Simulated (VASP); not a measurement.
# CaPb (P4/mmm) in VASP: notebook

Runs on CaPb. Level: PBEsol. Tasks: single point.

Everything below comes from runs of VASP 6.6.1. Logs are shortened: lines on timing, memory, paths and dates and some standing lists are left out, and cuts for length are marked.

## Step 1: The cell of the first run

Symmetry: P4/mmm, No. 123, tetragonal system. Conventional cell: a = 3.461 Å, b = 3.461 Å, c = 4.385 Å, α = 90.00°, β = 90.00°, γ = 90.00°. Ca (site symmetry 4/mmm) has 8 Pb at 3.29 Å and 6 Ca at 3.46 to 4.38 Å within 4.4 Å. Within 4.4 Å of Pb (site symmetry 4/mmm) lie 8 Ca at 3.29 Å and 6 Pb at 3.46 to 4.38 Å.

## Step 2: Single point, PBEsol (26.27 Å³/atom)

INCAR

```
SYSTEM = CaPb
  PREC = Accurate
  ENCUT = 520
  EDIFF = 1E-7
  ISMEAR = 0
  SIGMA = 0.15
  LREAL = .False.
  LASPH = .True.
  NELM = 80
  ALGO = Fast
  ISIF = 2
  LWAVE = .False.
  LCHARG = .False.
  GGA = PS
  NBANDS = 19
```

KPOINTS

```
Automatic mesh
0
Gamma
  14 14 12
  0 0 0
```

POSCAR

```
CaPb
1.0
    3.4614707910      0.0000000000      0.0000000000
    0.0000000000      3.4614707910      0.0000000000
    0.0000000000      0.0000000000      4.3849911981
Ca Pb
1 1
Direct
    0.0000000000      0.0000000000      0.0000000000
    0.5000000000      0.5000000000      0.5000000000
```

Potentials or basis: VASP PAW PBE potentials, release 64 (Ca_sv, Pb_d).

Run with:

```console
$ cat potpaw_PBE.64/Ca_sv/POTCAR potpaw_PBE.64/Pb_d/POTCAR > POTCAR
$ mpirun -np 1 vasp_std > vasp.out
```

OUTCAR:

```text
SYSTEM = CaPb
   PREC = Accurate
   ENCUT = 520
   EDIFF = 1E-7
   ISMEAR = 0
   LREAL = .False.
   LASPH = .True.
   NELM = 80
   ISIF = 2
   GGA = PS

 ion  position               nearest neighbor table
   1  0.000  0.000  0.000-   2 3.29   2 3.29   2 3.29   2 3.29   2 3.29   2 3.29   2 3.29   2 3.29

   2  0.500  0.500  0.500-   1 3.29   1 3.29   1 3.29   1 3.29   1 3.29   1 3.29   1 3.29   1 3.29

  LATTYP: Found a simple tetragonal cell.
 ALAT       =     3.4614707910
 C/A-ratio  =     1.2668000000

  Lattice vectors:

 A1 = (   3.4614707910,   0.0000000000,   0.0000000000)
 A2 = (   0.0000000000,   3.4614707910,   0.0000000000)
 A3 = (   0.0000000000,   0.0000000000,   4.3849911981)

Analysis of symmetry for initial positions (statically):
=====================================================================
 Subroutine PRICEL returns:
 Original cell was already a primitive cell.

 Routine SETGRP: Setting up the symmetry group for a
 simple tetragonal supercell.

 Subroutine GETGRP returns: Found 16 space group operations
 (whereof 16 operations were pure point group operations)
 out of a pool of 16 trial point group operations.

The static configuration has the point symmetry D_4h.

Analysis of symmetry for dynamics (positions and initial velocities):
=====================================================================
 Subroutine PRICEL returns:
 Original cell was already a primitive cell.

 Routine SETGRP: Setting up the symmetry group for a
 simple tetragonal supercell.

 Subroutine GETGRP returns: Found 16 space group operations
 (whereof 16 operations were pure point group operations)
 out of a pool of 16 trial point group operations.

The dynamic configuration has the point symmetry D_4h.

 Subroutine INISYM returns: Found 16 space group operations
 (whereof 16 operations are pure point group operations),
 and found     1 'primitive' translations

----------------------------------------------------------------------------------------

                                     Primitive cell

  volume of cell :      52.5400

  direct lattice vectors                    reciprocal lattice vectors
     3.461470791  0.000000000  0.000000000     0.288894537  0.000000000  0.000000000
     0.000000000  3.461470791  0.000000000     0.000000000  0.288894537  0.000000000
     0.000000000  0.000000000  4.384991198     0.000000000  0.000000000  0.228050629

  length of vectors
     3.461470791  3.461470791  4.384991198     0.288894537  0.288894537  0.228050629

  position of ions in fractional coordinates (direct lattice)
     0.000000000  0.000000000  0.000000000
     0.500000000  0.500000000  0.500000000

  ion indices of the primitive-cell ions
   primitive index   ion index
                 1           1
                 2           2

----------------------------------------------------------------------------------------

 KPOINTS: Automatic mesh

Automatic generation of k-mesh.
 Grid dimensions read from file:
 generate k-points for:   14   14   12

 Generating k-lattice:

  Cartesian coordinates                     Fractional coordinates (reciprocal lattice)
     0.020635324  0.000000000  0.000000000     0.071428571  0.000000000  0.000000000
     0.000000000  0.020635324  0.000000000     0.000000000  0.071428571  0.000000000
     0.000000000  0.000000000  0.019004219     0.000000000  0.000000000  0.083333333

  Length of vectors
     0.020635324  0.020635324  0.019004219

  Shift w.r.t. Gamma in fractional coordinates (k-lattice)
     0.000000000  0.000000000  0.000000000

 Subroutine IBZKPT returns following result:
 ===========================================

 Found    252 irreducible k-points:

 Following reciprocal coordinates:
            Coordinates               Weight
  0.000000  0.000000  0.000000      1.000000
  0.071429  0.000000  0.000000      4.000000
  0.142857  0.000000  0.000000      4.000000
  0.214286  0.000000  0.000000      4.000000
  0.285714  0.000000  0.000000      4.000000
  0.357143  0.000000  0.000000      4.000000
[... 16 lines left out ...]
  0.285714  0.214286  0.000000      8.000000
  0.357143  0.214286  0.000000      8.000000
 [... further k-points ...]
   k-points           NKPTS =    252   k-points in BZ     NKDIM =    252   number of bands    NBANDS=     19
   number of dos      NEDOS =    301   number of ions     NIONS =      2
   total plane-waves  NPLWV =  28224
   dimension x,y,z NGX =    28 NGY =   28 NGZ =   36
   dimension x,y,z NGXF=    56 NGYF=   56 NGZF=   72
   ions per type =               1   1
   NGX,Y,Z   is equivalent  to a cutoff of  13.45, 13.45, 13.65 a.u.
   NGXF,Y,Z  is equivalent  to a cutoff of  26.90, 26.90, 27.30 a.u.
 SYSTEM =  CaPb
   PREC   = accura    normal or accurate (medium, high low for compatibility)
   ISTART =      0    job   : 0-new  1-cont  2-samecut
   ICHARG =      2    charge: 1-file 2-atom 10-const
   ISPIN  =      1    spin polarized calculation?
   LNONCOLLINEAR =      F non collinear calculations
   LSORBIT =      F    spin-orbit coupling
   LASPH  =      T    aspherical Exc in radial PAW
   ENCUT  =  520.0 eV  38.22 Ry    6.18 a.u.   6.44  6.44  8.15*2*pi/ulx,y,z
   NELM   =     80;   NELMIN=  2; NELMDL= -5     # of ELM steps
   EDIFF  = 0.1E-06   stopping-criterion for ELM
   LREAL  =      F    real-space projection
   EDIFFG = 0.1E-05   stopping-criterion for IOM
   NSW    =      0    number of steps for IOM
   IBRION =     -1    ionic relax: 0-MD 1-quasi-New 2-CG
   NFREE  =      0    steps in history (QN), initial steepest desc. (CG)
   ISIF   =      2    stress and relaxation
   ISYM   =      2    0-nonsym 1-usesym 2-fastsym
   POTIM  = 0.5000    time-step for ionic-motion
   TEBEG  =    0.0;   TEEND  =   0.0 temperature during run
   PSTRESS=    0.0 pullay stress
   NELECT =      24.0000    total number of electrons
   NUPDOWN=      -1.0000    fix difference up-down
   EMIN   =  10.00;   EMAX   =-10.00  energy-range for DOS
   EFERMI =   0.00;   METHOD = LEGACY
   ISMEAR =     0;   SIGMA  =   0.15  broadening in eV -4-tet -1-fermi 0-gaus
   EFERMI_NEDOS =   21; number of points for ismear=-14 and -15
   IALGO  =     68    algorithm
   IMIX   =      4    mixing-type and parameters
     AMIX     =   0.40;   BMIX     =  1.00
     AMIX_MAG =   1.60;   BMIX_MAG =  1.00
  volume/ion in A,a.u.               =      26.27       177.28
  Fermi-wavevector in a.u.,A,eV,Ry     =   1.260807  2.382579 21.628282  1.589634
  Thomas-Fermi vector in A             =   2.394298
   LORBIT       =      0    0 simple, 1 ext, 2 COOP (PROOUT), +10 PAW based schemes
   GGA     = PS    functional components
   LHFCALC =     F    Hartree Fock is set to
   AEXX    =    0.0000 exact exchange contribution
   IVDW    =     0    specifies the selected vdW correction
   LEPSILON=     F    determine dielectric tensor
   LRPA    =     F    only Hartree local field effects (RPA)
 non-spin polarized calculation
 RMM-DIIS sequential band-by-band and
 Gauss-broadening in eV      SIGMA  =   0.15
  energy-cutoff  :      520.00
  volume of cell :       52.54
 maximum number of plane-waves:      1432
 NGX is ok and might be reduce to    28
   NGX = 13   NGY = 13   NGZ = 17

 number of electron      23.9999997 magnetization

 Free energy of the ion-electron system (eV)
  ---------------------------------------------------
  ext. energy  EPLUGINS =         0.00000000
  ---------------------------------------------------
  free energy    TOTEN  =        -7.21508859 eV

  energy without entropy =       -7.20667152  energy(sigma->0) =       -7.21088005

 E-fermi :   6.2264     XC(G=0): -10.2382

 val. band max:        6.2260247441   @ k =   0.3571   0.2143   0.0000
 cond. band min:       6.2381827558   @ k =   0.2143   0.1429   0.5000
 fundamental gap:      0.0121580117
 Fermi energy:         6.2263631103

 k-point     1 :       0.0000    0.0000    0.0000
  band No.  band energies     occupation
      1     -34.7359      2.00000
      2     -15.8433      2.00000
      3     -15.7599      2.00000
      4     -15.7599      2.00000
      5     -10.4906      2.00000
      6     -10.3069      2.00000
[... 11 lines left out ...]
     18      10.9056      0.00000
     19      11.1196      0.00000

 k-point     2 :       0.0714    0.0000    0.0000
  band No.  band energies     occupation
      1     -34.7347      2.00000
      2     -15.8421      2.00000
      3     -15.7746      2.00000
      4     -15.7588      2.00000
      5     -10.4804      2.00000
      6     -10.3015      2.00000
[... 11 lines left out ...]
     18      11.2317      0.00000
     19      11.5206      0.00000

 k-point     3 :       0.1429    0.0000    0.0000
  band No.  band energies     occupation
      1     -34.7313      2.00000
      2     -15.8388      2.00000
      3     -15.8156      2.00000
      4     -15.7557      2.00000
      5     -10.4543      2.00000
      6     -10.2840      2.00000
[... 11 lines left out ...]
     18      11.5316      0.00000
     19      12.1331      0.00000

 k-point     4 :       0.2143    0.0000    0.0000
  band No.  band energies     occupation
      1     -34.7264      2.00000
      2     -15.8741      2.00000
      3     -15.8340      2.00000
      4     -15.7512      2.00000
      5     -10.4239      2.00000
      6     -10.2514      2.00000
[... 11 lines left out ...]
     18      11.9725      0.00000
     19      12.4399      0.00000

 k-point     5 :       0.2857    0.0000    0.0000
  band No.  band energies     occupation
      1     -34.7209      2.00000
      2     -15.9382      2.00000
      3     -15.8287      2.00000
      4     -15.7463      2.00000
      5     -10.3996      2.00000
      6     -10.2511      2.00000
[... 11 lines left out ...]
     18      12.5130      0.00000
     19      12.5242      0.00000
[... 334 lines left out ...]
      2     -16.0383      2.00000
      3     -15.8113      2.00000
      4     -15.7872      2.00000
      5     -10.3167      2.00000
      6     -10.3005      2.00000
[... 11 lines left out ...]
     18      12.7236      0.00000
     19      12.9244      0.00000

 k-point    22 :       0.2143    0.2143    0.0000
  band No.  band energies     occupation
      1     -34.7170      2.00000
      2     -15.8683      2.00000
      3     -15.8530      2.00000
      4     -15.8219      2.00000
      5     -10.3222      2.00000
      6     -10.2640      2.00000
[... 11 lines left out ...]
     18      11.6971      0.00000
     19      13.5497      0.00000

 k-point    23 :       0.2857    0.2143    0.0000
  band No.  band energies     occupation
      1     -34.7117      2.00000
      2     -15.9230      2.00000
      3     -15.8521      2.00000
      4     -15.8149      2.00000
      5     -10.2880      2.00000
      6     -10.2832      2.00000
[... 11 lines left out ...]
     18      11.9498      0.00000
     19      13.4296      0.00000

 k-point    24 :       0.3571    0.2143    0.0000
  band No.  band energies     occupation
      1     -34.7068      2.00000
      2     -15.9772      2.00000
      3     -15.8457      2.00000
      4     -15.8087      2.00000
      5     -10.3090      2.00000
      6     -10.2745      2.00000
[... 11 lines left out ...]
     18      12.1362      0.00000
     19      13.1077      0.00000

 [... further k-points ...]

------------------------ aborting loop because EDIFF is reached ----------------------------------------

  FORCE on cell =-STRESS in cart. coord.  units (eV):
  Direction    XX          YY          ZZ          XY          YZ          ZX
  --------------------------------------------------------------------------------------
  -------------------------------------------------------------------------------------
  Total        1.2300594      1.2300594      1.5809764      0.0000000     -0.0000000     -0.0000000
  in kB       37.5099603     37.5099603     48.2109721      0.0000000     -0.0000000     -0.0000000
  external PRESSURE =      41.0769642 kB  Pullay stress =       0.0000000 kB

 VOLUME and BASIS-vectors are now :
 -----------------------------------------------------------------------------
  energy-cutoff  :      520.00
  volume of cell :       52.54
      direct lattice vectors                 reciprocal lattice vectors
     3.461470791  0.000000000  0.000000000     0.288894537  0.000000000  0.000000000
     0.000000000  3.461470791  0.000000000     0.000000000  0.288894537  0.000000000
     0.000000000  0.000000000  4.384991198     0.000000000  0.000000000  0.228050629

 POSITION                                       TOTAL-FORCE (eV/Angst)
 -----------------------------------------------------------------------------------
      0.00000      0.00000      0.00000         0.000000      0.000000      0.000000
      1.73074      1.73074      2.19250         0.000000      0.000000      0.000000
 -----------------------------------------------------------------------------------
    total drift:                                0.000000      0.000000      0.000000

  FREE ENERGIE OF THE ION-ELECTRON SYSTEM (eV)
  ---------------------------------------------------
  free  energy   TOTEN  =        -7.2150885870 eV

  energy  without entropy=       -7.2066715161  energy(sigma->0) =       -7.21088005
```

Wall time 4.7 min (1 thread of Intel Xeon Platinum 8488C (Sapphire Rapids), shared host); peak memory 0.37 GiB.

What came out:

```
Free energy            : -7.2151 eV
Pressure               : 4.1 GPa
Band gap on the k mesh : zero (bands 12 and 13 overlap by 3.27 eV)
```

Stress tensor (GPa, compression positive):
```
3.75 0.00 0.00
0.00 3.75 0.00
0.00 0.00 4.82
```

Caveat: the cell stands under pressure; the PAW data sets were made with another functional, which shifts forces and pressure a little; spin-orbit coupling is left out, which moves the levels of the heavy elements.

(Part 1 of 2 ends here.)

The gap in the log of VASP goes by the Fermi energy; the results here count the filled bands.